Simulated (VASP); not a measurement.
# VBrO (Pmmn) in VASP: single point with PBE+D3(BJ)

Aim: the single point of VBrO with PBE+D3(BJ).

Program: VASP 6.6.1. These are calculated values, not measurements. Logs are shortened: lines on timing, memory, paths and dates and some standing lists are left out, and cuts for length are marked.

## Step 1: The cell of the first run

Symmetry: Pmmn, No. 59, orthorhombic system. The conventional cell has a = 3.380 Å, b = 3.775 Å, c = 8.425 Å, α = 90.00°, β = 90.00°, γ = 90.00°. V (site symmetry mm2) has 4 O at 1.97 to 2.07 Å and 2 Br at 2.53 Å within 2.6 Å. Br (site symmetry mm2) has 2 V at 2.53 Å and 5 O at 3.08 to 3.53 Å and 2 Br at 3.38 Å within 3.6 Å. Within 2.7 Å of O (site symmetry mm2) lie 4 V at 1.97 to 2.07 Å and 4 O at 2.61 Å.

## Step 2: Single point, PBE+D3(BJ), collinear spin, ferromagnetic start

The input, INCAR:

```
PREC     = Accurate       # precision mode
ENCUT    = 520            # plane-wave cutoff, eV
EDIFF    = 1E-7           # SCF threshold, eV
ISMEAR   = 0              # smearing method
SIGMA    = 0.1            # smearing width, eV
LREAL    = False          # projectors in reciprocal space
LASPH    = True           # aspherical terms in the spheres
NELM     = 150            # most SCF steps
ALGO     = Normal         # electronic algorithm
ISIF     = 2              # what is computed and relaxed
LWAVE    = False          # write WAVECAR
LCHARG   = False          # write CHGCAR
ISPIN    = 2              # spin polarisation
MAGMOM   = 2 2 0 0 0 0    # initial moments
LORBIT   = 11             # projections on sites
LMAXMIX  = 4              # l up to which the mixer works
GGA      = PE             # functional
IVDW     = 12             # dispersion correction
NBANDS   = 39             # bands
```

The input, KPOINTS:

```
regular mesh
0
Gamma
  6 6 2
```

The input, POSCAR:

```
VBrO
1.0
    3.3800000000      0.0000000000      0.0000000000
    0.0000000000      3.7750000000      0.0000000000
    0.0000000000      0.0000000000      8.4250000000
V Br O
2 2 2
Direct
    0.5000000000      0.5000000000      0.1040000000
    0.0000000000      0.0000000000      0.8960000000
    0.0000000000      0.5000000000      0.3280000000
    0.5000000000      0.0000000000      0.6720000000
    0.0000000000      0.5000000000      0.9630000000
    0.5000000000      0.0000000000      0.0370000000
```

Potentials or basis: VASP PAW PBE potentials, release 64 (V_sv, Br, O).

Command:

```console
$ cat potpaw_PBE.64/V_sv/POTCAR potpaw_PBE.64/Br/POTCAR potpaw_PBE.64/O/POTCAR > POTCAR
$ mpirun -np 1 vasp_std > vasp.out
```

OUTCAR:

```text
PREC = Accurate
   ENCUT = 520
   EDIFF = 1E-7
   ISMEAR = 0
   LREAL = False
   LASPH = True
   NELM = 150
   ISIF = 2
   ISPIN = 2
   LORBIT = 11
   GGA = PE
   IVDW = 12
 IVDW          = 12

 ion  position               nearest neighbor table
   1  0.500  0.500  0.104-   6 1.97   6 1.97   5 2.07   5 2.07   3 2.53   3 2.53
   2  0.000  0.000  0.896-   5 1.97   5 1.97   6 2.07   6 2.07   4 2.53   4 2.53
   3  0.000  0.500  0.328-   1 2.53   1 2.53
   4  0.500  0.000  0.672-   2 2.53   2 2.53
   5  0.000  0.500  0.963-   2 1.97   2 1.97   1 2.07   1 2.07
   6  0.500  0.000  0.037-   1 1.97   1 1.97   2 2.07   2 2.07

  LATTYP: Found a simple orthorhombic cell.
 ALAT       =     3.3800000000
 B/A-ratio  =     1.1168639053
 C/A-ratio  =     2.4926035503

  Lattice vectors:

 A1 = (   3.3800000000,   0.0000000000,   0.0000000000)
 A2 = (   0.0000000000,   3.7750000000,   0.0000000000)
 A3 = (   0.0000000000,   0.0000000000,   8.4250000000)

Analysis of symmetry for initial positions (statically):
=====================================================================
 Subroutine PRICEL returns:
 Original cell was already a primitive cell.

 Routine SETGRP: Setting up the symmetry group for a
 simple orthorhombic supercell.

 Subroutine GETGRP returns: Found  8 space group operations
 (whereof  4 operations were pure point group operations)
 out of a pool of  8 trial point group operations.

The static configuration has the point symmetry C_2v.
 The point group associated with its full space group is D_2h.

Analysis of symmetry for dynamics (positions and initial velocities):
=====================================================================
 Subroutine PRICEL returns:
 Original cell was already a primitive cell.

 Routine SETGRP: Setting up the symmetry group for a
 simple orthorhombic supercell.

 Subroutine GETGRP returns: Found  8 space group operations
 (whereof  4 operations were pure point group operations)
 out of a pool of  8 trial point group operations.

The dynamic configuration has the point symmetry C_2v.
 The point group associated with its full space group is D_2h.

Analysis of structural, dynamic, and magnetic symmetry:
=====================================================================
 Subroutine PRICEL returns:
 Original cell was already a primitive cell.

 Routine SETGRP: Setting up the symmetry group for a
 simple orthorhombic supercell.

 Subroutine GETGRP returns: Found  8 space group operations
 (whereof  4 operations were pure point group operations)
 out of a pool of  8 trial point group operations.

The overall configuration has the point symmetry C_2v.
 The point group associated with its full space group is D_2h.

 Subroutine INISYM returns: Found  8 space group operations
 (whereof  4 operations are pure point group operations),
 and found     1 'primitive' translations

----------------------------------------------------------------------------------------

                                     Primitive cell

  volume of cell :     107.4988

  direct lattice vectors                    reciprocal lattice vectors
     3.380000000  0.000000000  0.000000000     0.295857988  0.000000000  0.000000000
     0.000000000  3.775000000  0.000000000     0.000000000  0.264900662  0.000000000
     0.000000000  0.000000000  8.425000000     0.000000000  0.000000000  0.118694362

  length of vectors
     3.380000000  3.775000000  8.425000000     0.295857988  0.264900662  0.118694362

  position of ions in fractional coordinates (direct lattice)
     0.500000000  0.500000000  0.104000000
     0.000000000  0.000000000  0.896000000
     0.000000000  0.500000000  0.328000000
     0.500000000  0.000000000  0.672000000
     0.000000000  0.500000000  0.963000000
     0.500000000  0.000000000  0.037000000

  ion indices of the primitive-cell ions
   primitive index   ion index
                 1           1
                 2           2
                 3           3
                 4           4
[... 34 lines left out ...]
  0.500000  0.000000  0.000000      1.000000
  0.000000  0.166667  0.000000      2.000000
  0.166667  0.166667  0.000000      4.000000
[... 16 lines left out ...]
  0.333333  0.166667  0.500000      4.000000
  0.500000  0.166667  0.500000      2.000000
 [... further k-points ...]
   k-points           NKPTS =     32   k-points in BZ     NKDIM =     32   number of bands    NBANDS=     39
   number of dos      NEDOS =    301   number of ions     NIONS =      6
   total plane-waves  NPLWV =  50176
   dimension x,y,z NGX =    28 NGY =   28 NGZ =   64
   dimension x,y,z NGXF=    56 NGYF=   56 NGZF=  128
   ions per type =               2   2   2
   NGX,Y,Z   is equivalent  to a cutoff of  13.77, 12.33, 12.63 a.u.
   NGXF,Y,Z  is equivalent  to a cutoff of  27.54, 24.66, 25.26 a.u.
 SYSTEM =  unknown system
   PREC   = accura    normal or accurate (medium, high low for compatibility)
   ISTART =      0    job   : 0-new  1-cont  2-samecut
   ICHARG =      2    charge: 1-file 2-atom 10-const
   ISPIN  =      2    spin polarized calculation?
   LNONCOLLINEAR =      F non collinear calculations
   LSORBIT =      F    spin-orbit coupling
   LASPH  =      T    aspherical Exc in radial PAW
   ENCUT  =  520.0 eV  38.22 Ry    6.18 a.u.   6.28  7.02 15.66*2*pi/ulx,y,z
   NELM   =    150;   NELMIN=  2; NELMDL= -5     # of ELM steps
   EDIFF  = 0.1E-06   stopping-criterion for ELM
   LREAL  =      F    real-space projection
   EDIFFG = 0.1E-05   stopping-criterion for IOM
   NSW    =      0    number of steps for IOM
   IBRION =     -1    ionic relax: 0-MD 1-quasi-New 2-CG
   NFREE  =      0    steps in history (QN), initial steepest desc. (CG)
   ISIF   =      2    stress and relaxation
   ISYM   =      2    0-nonsym 1-usesym 2-fastsym
   POTIM  = 0.5000    time-step for ionic-motion
   TEBEG  =    0.0;   TEEND  =   0.0 temperature during run
   PSTRESS=    0.0 pullay stress
   NELECT =      52.0000    total number of electrons
   NUPDOWN=      -1.0000    fix difference up-down
   EMIN   =  10.00;   EMAX   =-10.00  energy-range for DOS
   EFERMI =   0.00;   METHOD = LEGACY
   ISMEAR =     0;   SIGMA  =   0.10  broadening in eV -4-tet -1-fermi 0-gaus
   EFERMI_NEDOS =   21; number of points for ismear=-14 and -15
   IALGO  =     38    algorithm
   IMIX   =      4    mixing-type and parameters
     AMIX     =   0.40;   BMIX     =  1.00
     AMIX_MAG =   1.60;   BMIX_MAG =  1.00
  volume/ion in A,a.u.               =      17.92       120.91
  Fermi-wavevector in a.u.,A,eV,Ry     =   1.285113  2.428512 22.470243  1.651516
  Thomas-Fermi vector in A             =   2.417267
   LORBIT       =     11    0 simple, 1 ext, 2 COOP (PROOUT), +10 PAW based schemes
   GGA     = PE    functional components
   LHFCALC =     F    Hartree Fock is set to
   AEXX    =    0.0000 exact exchange contribution
   IVDW    =    12    specifies the selected vdW correction
   LEPSILON=     F    determine dielectric tensor
   LRPA    =     F    only Hartree local field effects (RPA)
 spin polarized calculation
 Gauss-broadening in eV      SIGMA  =   0.10
  energy-cutoff  :      520.00
  volume of cell :      107.50
 maximum number of plane-waves:      2917
 NGX is ok and might be reduce to    28
   NGX = 13   NGY = 15   NGZ = 31

 number of electron      51.9999983 magnetization       3.9999978

 Free energy of the ion-electron system (eV)
  ---------------------------------------------------
  ext. energy  EPLUGINS =         0.00000000
  ---------------------------------------------------
  free energy    TOTEN  =       -40.86508013 eV

  energy without entropy =      -40.83161894  energy(sigma->0) =      -40.84834954

 E-fermi :   4.2650     XC(G=0):  -9.6967

 val. band max:        4.2642434278   @ k =   0.1667   0.1667   0.5000
 cond. band min:       4.2651886423   @ k =   0.3333   0.1667   0.0000
 fundamental gap:      0.0009452144
 Fermi energy:         4.2649750772

 spin component 1

 k-point     1 :       0.0000    0.0000    0.0000
  band No.  band energies     occupation
      1     -61.3810      1.00000
      2     -61.3556      1.00000
      3     -35.3405      1.00000
      4     -35.2743      1.00000
      5     -35.2508      1.00000
      6     -35.1829      1.00000
[... 973 lines left out ...]
     37      11.9135      0.00000
     38      11.9135      0.00000

 [... further k-points ...]

 spin component 2

 k-point     1 :       0.0000    0.0000    0.0000
  band No.  band energies     occupation
      1     -59.4581      1.00000
      2     -59.4306      1.00000
      3     -33.5755      1.00000
      4     -33.4784      1.00000
      5     -33.3337      1.00000
      6     -33.2285      1.00000
[... 973 lines left out ...]
     37      12.1119      0.00000
     38      12.1119      0.00000

 [... further k-points ...]

 [bands above 38 left out]

------------------------ aborting loop because EDIFF is reached ----------------------------------------

 Edisp (eV)   -1.59361

 E8    (eV) :    -0.6535

  FORCE on cell =-STRESS in cart. coord.  units (eV):
  Direction    XX          YY          ZZ          XY          YZ          ZX
  --------------------------------------------------------------------------------------
  -------------------------------------------------------------------------------------
  Total       0.45622     0.00018    -0.72546     0.00000     0.00000     0.00000
  in kB       6.79951     0.00267   -10.81230     0.00000     0.00000     0.00000
  external pressure =       -1.34 kB  Pullay stress =        0.00 kB

 VOLUME and BASIS-vectors are now :
 -----------------------------------------------------------------------------
  energy-cutoff  :      520.00
  volume of cell :      107.50
      direct lattice vectors                 reciprocal lattice vectors
     3.380000000  0.000000000  0.000000000     0.295857988  0.000000000  0.000000000
     0.000000000  3.775000000  0.000000000     0.000000000  0.264900662  0.000000000
     0.000000000  0.000000000  8.425000000     0.000000000  0.000000000  0.118694362

 POSITION                                       TOTAL-FORCE (eV/Angst)
 -----------------------------------------------------------------------------------
      1.69000      1.88750      0.87620         0.000000      0.000000      0.317854
      0.00000      0.00000      7.54880         0.000000      0.000000     -0.317854
      0.00000      1.88750      2.76340         0.000000      0.000000     -0.232191
      1.69000      0.00000      5.66160         0.000000      0.000000      0.232191
      0.00000      1.88750      8.11328         0.000000      0.000000     -0.204845
      1.69000      0.00000      0.31172         0.000000      0.000000      0.204845
 -----------------------------------------------------------------------------------
    total drift:                                0.000000      0.000000      0.000000

  FREE ENERGIE OF THE ION-ELECTRON SYSTEM (eV)
  ---------------------------------------------------
  free  energy   TOTEN  =       -42.4586894143 eV

  energy  without entropy=      -42.4252282284  energy(sigma->0) =      -42.44195882

 total charge

# of ion       s       p       d       tot
------------------------------------------
    1        2.215   6.203   2.990  11.407
    2        2.215   6.203   2.990  11.407
    3        1.616   3.257   0.022   4.896
    4        1.616   3.257   0.022   4.896
    5        1.561   3.497   0.000   5.059
    6        1.561   3.497   0.000   5.059
--------------------------------------------------
tot         10.785  25.915   6.023  42.723

 magnetization (x)

# of ion       s       p       d       tot
------------------------------------------
    1        0.019   0.016   1.851   1.887
    2        0.019   0.016   1.851   1.887
    3       -0.000  -0.026   0.006  -0.021
    4       -0.000  -0.026   0.006  -0.021
    5       -0.002  -0.032   0.000  -0.034
    6       -0.002  -0.032   0.000  -0.034
--------------------------------------------------
tot          0.033  -0.084   3.714   3.664
```

Wall time 3 min (1 thread of AMD EPYC 9R45 (Zen 5), shared host); peak memory 0.35 GiB.

Results:

| Quantity | Value |
| --- | --- |
| Free energy | -42.4587 eV |
| Pressure | -0.1 GPa |
| Largest force | 0.318 eV/Å |
| Band gap on the k mesh | zero (filled and empty bands overlap) |
| Net moment | 4.00 μB per cell |
| Site moments | V +1.89; Br -0.02; O -0.03 μB |
| Valence electrons inside the program's atomic spheres | V 11.41; Br 4.90; O 5.06 |
| Dispersion energy per atom | -0.266 eV |

Forces on the atoms (eV/Å):
```
V    0.000  0.000  0.318
V    0.000  0.000 -0.318
Br   0.000  0.000 -0.232
Br   0.000  0.000  0.232
O    0.000  0.000 -0.205
O    0.000  0.000  0.205
```

Caveat: the k points lie up to 0.37 Å⁻¹ apart; semilocal functionals often make such compounds metallic where correlation or magnetic order opens a gap, which also shifts bond lengths. With open d or f shells a metallic result of PBE can be an artefact of self-interaction; +U or a hybrid may open a gap.
